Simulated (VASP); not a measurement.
# TeRh (P6_3/mmc) in VASP: a series of runs

Runs on TeRh. Level: r2SCAN. Tasks: single point.

Program: VASP 6.6.1. These are calculated values, not measurements. Logs are shortened: lines on timing, memory, paths and dates and some standing lists are left out, and cuts for length are marked.

### 1 The cell of the first run

The structure is hexagonal, space group P6_3/mmc (No. 194). Conventional cell: a = 3.890 Å, b = 3.890 Å, c = 5.377 Å, α = 90.00°, β = 90.00°, γ = 120.00°. Within 3.6 Å of Te (site symmetry -6m2) lie 6 Rh at 2.62 Å and 6 Te at 3.50 Å. Within 3.5 Å of Rh (site symmetry -3m) lie 6 Te at 2.62 Å and 2 Rh at 2.69 Å.

### 2 Single point, r2SCAN (strain -0.025 along x and y, -0.050 along z)

POSCAR reads:

```
TeRh
1.0
    3.8902494254      0.0000000000      0.0000000000
   -1.9451247127      3.3690548294      0.0000000000
    0.0000000000      0.0000000000      5.3770000000
Te Rh
2 2
Direct
    0.3333333333      0.6666666667      0.2500000000
    0.6666666667      0.3333333333      0.7500000000
    0.0000000000      0.0000000000      0.0000000000
    0.0000000000      0.0000000000      0.5000000000
```

INCAR.step1 reads:

```
PREC = Accurate
ENCUT = 520
ISMEAR = 0
SIGMA = 0.15
LREAL = F
LASPH = T
NELM = 100
NBANDS = 29
GGA = PE
ALGO = Normal
EDIFF = 1E-4
LWAVE = T
LCHARG = F
```

INCAR.step2 reads:

```
PREC = Accurate
ENCUT = 520
EDIFF = 1E-6
ISMEAR = 0
SIGMA = 0.15
LREAL = F
LASPH = T
NELM = 100
ALGO = Normal
ISIF = 2
LWAVE = F
LCHARG = T
METAGGA = R2SCAN
LMIXTAU = T
LELF = T
LVHAR = T
NBANDS = 29
ISTART = 1
```

KPOINTS reads:

```
regular mesh
0
Gamma
  12 12 8
```

Potentials or basis: VASP PAW PBE potentials, release 64 (Te, Rh_pv).

Started as:

```sh
> cat potpaw_PBE.64/Te/POTCAR potpaw_PBE.64/Rh_pv/POTCAR > POTCAR
> cp INCAR.step1 INCAR
> mpirun -np 1 vasp_std > vasp.out
> cp INCAR.step2 INCAR
> mpirun -np 1 vasp_std > vasp.out
```

OUTCAR:

```text
PREC = Accurate
   ENCUT = 520
   EDIFF = 1E-6
   ISMEAR = 0
   LREAL = F
   LASPH = T
   NELM = 100
   ISIF = 2
   METAGGA = R2SCAN
   ISTART = 1

 ion  position               nearest neighbor table
   1  0.333  0.667  0.250-   3 2.62   4 2.62   3 2.62   4 2.62   3 2.62   4 2.62   2 3.50   2 3.50
                             2 3.50   2 3.50   2 3.50   2 3.50
   2  0.667  0.333  0.750-   3 2.62   4 2.62   3 2.62   4 2.62   3 2.62   4 2.62   1 3.50   1 3.50
                             1 3.50   1 3.50   1 3.50   1 3.50
   3  0.000  0.000  0.000-   1 2.62   2 2.62   1 2.62   2 2.62   2 2.62   1 2.62   4 2.69   4 2.69

   4  0.000  0.000  0.500-   1 2.62   2 2.62   1 2.62   2 2.62   2 2.62   1 2.62   3 2.69   3 2.69

  LATTYP: Found a hexagonal cell.
 ALAT       =     3.8902494254
 C/A-ratio  =     1.3821735863

  Lattice vectors:

 A1 = (   3.8902494254,   0.0000000000,   0.0000000000)
 A2 = (  -1.9451247127,   3.3690548294,   0.0000000000)
 A3 = (   0.0000000000,   0.0000000000,   5.3770000000)

Analysis of symmetry for initial positions (statically):
=====================================================================
 Subroutine PRICEL returns:
 Original cell was already a primitive cell.

 Routine SETGRP: Setting up the symmetry group for a
 hexagonal supercell.

 Subroutine GETGRP returns: Found 24 space group operations
 (whereof 12 operations were pure point group operations)
 out of a pool of 24 trial point group operations.

The static configuration has the point symmetry D_3d.
 The point group associated with its full space group is D_6h.

Analysis of symmetry for dynamics (positions and initial velocities):
=====================================================================
 Subroutine PRICEL returns:
 Original cell was already a primitive cell.

 Routine SETGRP: Setting up the symmetry group for a
 hexagonal supercell.

 Subroutine GETGRP returns: Found 24 space group operations
 (whereof 12 operations were pure point group operations)
 out of a pool of 24 trial point group operations.

The dynamic configuration has the point symmetry D_3d.
 The point group associated with its full space group is D_6h.

 Subroutine INISYM returns: Found 24 space group operations
 (whereof 12 operations are pure point group operations),
 and found     1 'primitive' translations

----------------------------------------------------------------------------------------

                                     Primitive cell

  volume of cell :      70.4735

  direct lattice vectors                    reciprocal lattice vectors
     3.890249425  0.000000000  0.000000000     0.257052927  0.148409576  0.000000000
    -1.945124713  3.369054829  0.000000000     0.000000000  0.296819153  0.000000000
     0.000000000  0.000000000  5.377000000     0.000000000  0.000000000  0.185977311

  length of vectors
     3.890249425  3.890249425  5.377000000     0.296819153  0.296819153  0.185977311

  position of ions in fractional coordinates (direct lattice)
     0.333333333  0.666666667  0.250000000
     0.666666667  0.333333333  0.750000000
     0.000000000  0.000000000  0.000000000
     0.000000000  0.000000000  0.500000000

  ion indices of the primitive-cell ions
   primitive index   ion index
                 1           1
                 2           2
                 3           3
                 4           4

----------------------------------------------------------------------------------------

 KPOINTS: regular mesh

Automatic generation of k-mesh.
 Grid dimensions read from file:
 generate k-points for:   12   12    8

 Generating k-lattice:

  Cartesian coordinates                     Fractional coordinates (reciprocal lattice)
     0.021421077  0.012367465  0.000000000     0.083333333  0.000000000  0.000000000
     0.000000000  0.024734929  0.000000000     0.000000000  0.083333333  0.000000000
     0.000000000  0.000000000  0.023247164     0.000000000  0.000000000  0.125000000

  Length of vectors
     0.024734929  0.024734929  0.023247164

  Shift w.r.t. Gamma in fractional coordinates (k-lattice)
     0.000000000  0.000000000  0.000000000

 Subroutine IBZKPT returns following result:
 ===========================================

 Found     95 irreducible k-points:

 Following reciprocal coordinates:
            Coordinates               Weight
  0.000000  0.000000  0.000000      1.000000
  0.083333 -0.000000  0.000000      6.000000
  0.166667 -0.000000  0.000000      6.000000
  0.250000 -0.000000  0.000000      6.000000
  0.333333 -0.000000  0.000000      6.000000
  0.416667  0.000000  0.000000      6.000000
[... 16 lines left out ...]
  0.250000 -0.000000  0.125000     12.000000
  0.333333 -0.000000  0.125000     12.000000
 [... further k-points ...]
   k-points           NKPTS =     95   k-points in BZ     NKDIM =     95   number of bands    NBANDS=     29
   number of dos      NEDOS =    301   number of ions     NIONS =      4
   total plane-waves  NPLWV =  36000
   dimension x,y,z NGX =    30 NGY =   30 NGZ =   40
   dimension x,y,z NGXF=    60 NGYF=   60 NGZF=   80
   ions per type =               2   2
   NGX,Y,Z   is equivalent  to a cutoff of  12.82, 12.82, 12.37 a.u.
   NGXF,Y,Z  is equivalent  to a cutoff of  25.64, 25.64, 24.73 a.u.
 SYSTEM =  unknown system
   PREC   = accura    normal or accurate (medium, high low for compatibility)
   ISTART =      1    job   : 0-new  1-cont  2-samecut
   ICHARG =      0    charge: 1-file 2-atom 10-const
   ISPIN  =      1    spin polarized calculation?
   LNONCOLLINEAR =      F non collinear calculations
   LSORBIT =      F    spin-orbit coupling
   LASPH  =      T    aspherical Exc in radial PAW
   ENCUT  =  520.0 eV  38.22 Ry    6.18 a.u.   7.23  7.23 10.00*2*pi/ulx,y,z
   NELM   =    100;   NELMIN=  2; NELMDL=  0     # of ELM steps
   EDIFF  = 0.1E-05   stopping-criterion for ELM
   LREAL  =      F    real-space projection
   EDIFFG = 0.1E-04   stopping-criterion for IOM
   NSW    =      0    number of steps for IOM
   IBRION =     -1    ionic relax: 0-MD 1-quasi-New 2-CG
   NFREE  =      0    steps in history (QN), initial steepest desc. (CG)
   ISIF   =      2    stress and relaxation
   ISYM   =      2    0-nonsym 1-usesym 2-fastsym
   POTIM  = 0.5000    time-step for ionic-motion
   TEBEG  =    0.0;   TEEND  =   0.0 temperature during run
   PSTRESS=    0.0 pullay stress
   NELECT =      42.0000    total number of electrons
   NUPDOWN=      -1.0000    fix difference up-down
   EMIN   =  10.00;   EMAX   =-10.00  energy-range for DOS
   EFERMI =   0.00;   METHOD = LEGACY
   ISMEAR =     0;   SIGMA  =   0.15  broadening in eV -4-tet -1-fermi 0-gaus
   EFERMI_NEDOS =   21; number of points for ismear=-14 and -15
   IALGO  =     38    algorithm
   IMIX   =      4    mixing-type and parameters
     AMIX     =   0.40;   BMIX     =  1.00
     AMIX_MAG =   1.60;   BMIX_MAG =  1.00
  volume/ion in A,a.u.               =      17.62       118.89
  Fermi-wavevector in a.u.,A,eV,Ry     =   1.377683  2.603444 25.824013  1.898011
  Thomas-Fermi vector in A             =   2.502814
   LORBIT       =      0    0 simple, 1 ext, 2 COOP (PROOUT), +10 PAW based schemes
   METAGGA = R2SCAN    functional components
   LHFCALC =     F    Hartree Fock is set to
   AEXX    =    0.0000 exact exchange contribution
   IVDW    =     0    specifies the selected vdW correction
   LEPSILON=     F    determine dielectric tensor
   LRPA    =     F    only Hartree local field effects (RPA)
 non-spin polarized calculation
 Gauss-broadening in eV      SIGMA  =   0.15
  energy-cutoff  :      520.00
  volume of cell :       70.47
 maximum number of plane-waves:      1926
 NGX is ok and might be reduce to    30
   NGX = 15   NGY = 15   NGZ = 19

 number of electron      41.9999987 magnetization

 Free energy of the ion-electron system (eV)
  ---------------------------------------------------
  ext. energy  EPLUGINS =         0.00000000
  ---------------------------------------------------
  free energy    TOTEN  =       -99.87322261 eV

  energy without entropy =      -99.85100995  energy(sigma->0) =      -99.86211628

 E-fermi :  12.3947     XC(G=0): -13.0183

 val. band max:       12.3856035917   @ k =   0.1667   0.1667   0.3750
 cond. band min:      12.4109784812   @ k =   0.1667   0.1667   0.1250
 fundamental gap:      0.0253748895
 Fermi energy:        12.3946713009

 k-point     1 :       0.0000    0.0000    0.0000
  band No.  band energies     occupation
      1     -36.0664      2.00000
      2     -35.8136      2.00000
      3     -35.8136      2.00000
      4     -35.7646      2.00000
      5     -35.7646      2.00000
      6     -35.6203      2.00000
[... 21 lines left out ...]
     28      18.6749      0.00000
     29      21.9070      0.00000

 k-point     2 :       0.0833   -0.0000    0.0000
  band No.  band energies     occupation
      1     -36.0661      2.00000
      2     -35.8148      2.00000
      3     -35.8139      2.00000
      4     -35.7654      2.00000
      5     -35.7647      2.00000
      6     -35.6202      2.00000
[... 21 lines left out ...]
     28      19.1389      0.00000
     29      20.9859      0.00000

 k-point     3 :       0.1667   -0.0000    0.0000
  band No.  band energies     occupation
      1     -36.0653      2.00000
      2     -35.8180      2.00000
      3     -35.8148      2.00000
      4     -35.7676      2.00000
      5     -35.7650      2.00000
      6     -35.6199      2.00000
[... 21 lines left out ...]
     28      19.7147      0.00000
     29      20.1098      0.00000

 k-point     4 :       0.2500   -0.0000    0.0000
  band No.  band energies     occupation
      1     -36.0641      2.00000
      2     -35.8224      2.00000
      3     -35.8160      2.00000
      4     -35.7707      2.00000
      5     -35.7655      2.00000
      6     -35.6194      2.00000
[... 597 lines left out ...]
     28      19.6167      0.00000
     29      20.2621      0.00000

 k-point    23 :       0.2500   -0.0000    0.1250
  band No.  band energies     occupation
      1     -36.0476      2.00000
      2     -35.8205      2.00000
      3     -35.8141      2.00000
      4     -35.7727      2.00000
      5     -35.7674      2.00000
      6     -35.6367      2.00000
[... 21 lines left out ...]
     28      19.6343      0.00000
     29      20.4360      0.00000

 k-point    24 :       0.3333   -0.0000    0.1250
  band No.  band energies     occupation
      1     -36.0465      2.00000
      2     -35.8248      2.00000
      3     -35.8152      2.00000
      4     -35.7758      2.00000
      5     -35.7679      2.00000
      6     -35.6363      2.00000
[... 21 lines left out ...]
     28      19.8754      0.00000
     29      20.8839      0.00000

 [... further k-points ...]

------------------------ aborting loop because EDIFF is reached ----------------------------------------

  FORCE on cell =-STRESS in cart. coord.  units (eV):
  Direction    XX          YY          ZZ          XY          YZ          ZX
  --------------------------------------------------------------------------------------
  -------------------------------------------------------------------------------------
  Total        9.6266421      9.6266421     11.8270003      0.0000000      0.0000000     -0.0000000
  in kB      218.8566995    218.8566995    268.8806974      0.0000000      0.0000000     -0.0000000
  external PRESSURE =     235.5313655 kB  Pullay stress =       0.0000000 kB

 VOLUME and BASIS-vectors are now :
 -----------------------------------------------------------------------------
  energy-cutoff  :      520.00
  volume of cell :       70.47
      direct lattice vectors                 reciprocal lattice vectors
     3.890249425  0.000000000  0.000000000     0.257052927  0.148409576  0.000000000
    -1.945124713  3.369054829  0.000000000     0.000000000  0.296819153  0.000000000
     0.000000000  0.000000000  5.377000000     0.000000000  0.000000000  0.185977311

 POSITION                                       TOTAL-FORCE (eV/Angst)
 -----------------------------------------------------------------------------------
     -0.00000      2.24604      1.34425        -0.000000      0.000000      0.000000
      1.94512      1.12302      4.03275         0.000000     -0.000000      0.000000
      0.00000      0.00000      0.00000         0.000000      0.000000      0.000000
      0.00000      0.00000      2.68850         0.000000      0.000000      0.000000
 -----------------------------------------------------------------------------------
    total drift:                               -0.000000      0.000000      0.000000

  FREE ENERGIE OF THE ION-ELECTRON SYSTEM (eV)
  ---------------------------------------------------
  free  energy   TOTEN  =       -99.8732226107 eV

  energy  without entropy=      -99.8510099462  energy(sigma->0) =      -99.86211628
```

Wall time 11 min (1 thread of Intel Xeon 8259CL, shared host); peak memory 0.31 GiB.

Results:

| Property | Result |
| --- | --- |
| Free energy | -99.8732 eV |
| Pressure | 23.6 GPa |
| Band gap on the k mesh | zero (bands 21 and 22 overlap by 3.51 eV) |

Stress tensor (GPa, compression positive):
```
21.89  0.00  0.00
 0.00 21.89  0.00
 0.00  0.00 26.89
```

Levels at points of the mesh, in eV from the Fermi level:
```
           k point  band 17  band 18  band 19  band 20  band 21  band 22  band 23  band 24  band 25  band 26
(0.00, 0.00, 0.00)    -1.69    -1.69    -1.32    -1.32     0.55     1.17     2.44     3.49     3.49     5.53
(0.50, 0.00, 0.00)    -3.07    -2.63    -2.05    -1.80    -1.66    -0.18     2.36     3.82     4.60     5.15
(0.00, 0.00, 0.50)    -3.34    -3.34    -1.52    -1.52     1.93     1.93     1.93     1.93     5.27     5.27
(0.50, 0.00, 0.50)    -2.72    -2.72    -2.53    -2.53     0.09     0.09     1.90     1.90     4.14     4.14
```

Caveat: the cell differs from its parent crystal (strain -0.025 along x and y, -0.050 along z); the stress differs along the axes, from 22 to 27 GPa; the PAW data sets were made with another functional, which shifts forces and pressure a little; spin-orbit coupling is left out, which moves the levels of the heavy elements.

### 3 Single point, r2SCAN (strain -0.050 along x and y, +0.025 along z)

POSCAR reads:

```
TeRh
1.0
    3.7904994401      0.0000000000      0.0000000000
   -1.8952497200      3.2826688081      0.0000000000
    0.0000000000      0.0000000000      5.8015000000
Te Rh
2 2
Direct
    0.3333333333      0.6666666667      0.2500000000
    0.6666666667      0.3333333333      0.7500000000
    0.0000000000      0.0000000000      0.0000000000
    0.0000000000      0.0000000000      0.5000000000
```

INCAR.step1 is that of step 2.

INCAR.step2, as its differences from that of step 2:

```diff
@@ -11,7 +11,5 @@
 LWAVE = F
-LCHARG = T
+LCHARG = F
 METAGGA = R2SCAN
 LMIXTAU = T
-LELF = T
-LVHAR = T
 NBANDS = 29
```

KPOINTS reads:

```
Automatic mesh
0
Gamma
  12 12 8
```

Potentials or basis: VASP PAW PBE potentials, release 64 (Te, Rh_pv).

Started as:

```sh
> cat potpaw_PBE.64/Te/POTCAR potpaw_PBE.64/Rh_pv/POTCAR > POTCAR
> cp INCAR.step1 INCAR
> mpirun -np 1 vasp_std > vasp.out
> cp INCAR.step2 INCAR
> mpirun -np 1 vasp_std > vasp.out
```

Run time: 9.6 min. Hardware: 1 thread of Intel Xeon 8259CL, shared host; peak memory 0.31 GiB.

Results (log left out):

* Free energy: -100.0331 eV
* Pressure: 17.9 GPa
* Band gap on the k mesh: zero (bands 21 and 22 overlap by 3.31 eV)

Stress tensor (GPa, compression positive):
```
20.04  0.00  0.00
 0.00 20.04  0.00
 0.00  0.00 13.77
```

Levels at points of the mesh, in eV from the Fermi level:
```csv
k point,band 19,band 20,band 21,band 22,band 23,band 24
"(0.00, 0.00, 0.00)",-0.95,-0.95,-0.04,0.25,3.23,3.66
"(0.50, 0.00, 0.00)",-2.45,-1.94,-1.66,0.11,1.84,3.77
"(0.00, 0.00, 0.50)",-1.57,-1.57,1.92,1.92,1.92,1.92
"(0.50, 0.00, 0.50)",-2.14,-2.14,0.29,0.29,1.95,1.95
```

Caveat: the cell differs from its parent crystal (strain -0.050 along x and y, +0.025 along z); the stress differs along the axes, from 14 to 20 GPa; the PAW data sets were made with another functional, which shifts forces and pressure a little; spin-orbit coupling is left out, which moves the levels of the heavy elements.

### 4 Single point, r2SCAN (strain -0.050 along x and y, +0.050 along z)

POSCAR, as its differences from that of step 3:

```diff
@@ -4,3 +4,3 @@
    -1.8952497200      3.2826688081      0.0000000000
-    0.0000000000      0.0000000000      5.8015000000
+    0.0000000000      0.0000000000      5.9430000000
 Te Rh
```

INCAR.step1 reads:

```
SYSTEM = TeRh
  ALGO = Normal
  EDIFF = 1E-4
  ENCUT = 520
  GGA = PE
  ISMEAR = 0
  LASPH = .TRUE.
  LCHARG = .FALSE.
  LREAL = .FALSE.
  LWAVE = .TRUE.
  NBANDS = 29
  NELM = 60
  PREC = Accurate
  SIGMA = 0.15
```

INCAR.step2 reads:

```
SYSTEM = TeRh
  ALGO = Normal
  EDIFF = 1E-6
  ENCUT = 520
  ISIF = 2
  ISMEAR = 0
  ISTART = 1
  LASPH = .TRUE.
  LCHARG = .FALSE.
  LMIXTAU = .TRUE.
  LREAL = .FALSE.
  LWAVE = .FALSE.
  METAGGA = R2SCAN
  NBANDS = 29
  NELM = 60
  PREC = Accurate
  SIGMA = 0.15
```

KPOINTS reads:

```
k-points
0
G
  12 12 8
  0 0 0
```

Started as:

```sh
> cat potpaw_PBE.64/Te/POTCAR potpaw_PBE.64/Rh_pv/POTCAR > POTCAR
> cp INCAR.step1 INCAR
> mpirun -np 1 vasp_std > vasp.out
> cp INCAR.step2 INCAR
> mpirun -np 1 vasp_std > vasp.out
```

It took 12 min on 1 thread of Intel Xeon 8259CL, shared host; peak memory 0.32 GiB.

Results (log left out):

- Free energy: -100.1555 eV
- Pressure: 13.0 GPa
- Band gap on the k mesh: zero (bands 21 and 22 overlap by 3.17 eV)

Stress tensor (GPa, compression positive):
```
15.29  0.00  0.00
 0.00 15.29  0.00
 0.00  0.00  8.52
```

Levels at points of the mesh, in eV from the Fermi level:
```tsv
k point	band 17	band 18	band 19	band 20	band 21	band 22	band 23	band 24	band 25	band 26
(0.00, 0.00, 0.00)	-1.99	-1.99	-0.84	-0.84	-0.21	0.06	3.47	3.60	3.60	6.03
(0.50, 0.00, 0.00)	-2.45	-2.42	-2.21	-1.87	-1.53	0.15	1.70	3.67	4.37	5.51
(0.00, 0.00, 0.50)	-2.94	-2.94	-1.56	-1.56	1.90	1.90	1.90	1.90	5.45	5.45
(0.50, 0.00, 0.50)	-2.26	-2.26	-1.96	-1.96	0.36	0.36	1.90	1.90	3.44	3.44
```

Caveat: the cell differs from its parent crystal (strain -0.050 along x and y, +0.050 along z); the stress differs along the axes, from 9 to 15 GPa; the PAW data sets were made with another functional, which shifts forces and pressure a little; spin-orbit coupling is left out, which moves the levels of the heavy elements.

### 5 Overview

| cell | gap on the mesh (eV) | pressure (GPa) |
| --- | --- | --- |
| a = 3.890, b = 3.890, c = 5.377 Å, angles 90.0, 90.0, 120.0°, 4 atoms | none | 23.6 |
| a = 3.790, b = 3.790, c = 5.801 Å, angles 90.0, 90.0, 120.0°, 4 atoms | none | 17.9 |
| a = 3.790, b = 3.790, c = 5.943 Å, angles 90.0, 90.0, 120.0°, 4 atoms | none | 13.0 |

Alike in all rows: task single point; level r2SCAN; potentials or basis VASP PAW PBE potentials, release 64 (Te, Rh_pv); no spin polarisation; k mesh 12 × 12 × 8; cutoff (eV) 520; smearing gaussian 0.15 eV.

Caveats: the PAW data sets were made with another functional, which shifts forces and pressure a little; spin-orbit coupling is left out, which moves the levels of the heavy elements; the stress differs along the axes, from 22 to 27 GPa (at least some runs); the stress differs along the axes, from 14 to 20 GPa (at least some runs); the stress differs along the axes, from 9 to 15 GPa (at least some runs).

Absolute energies hang on the potentials; compare differences alone.

The gap in the log of VASP goes by the Fermi energy; the results here count the filled bands.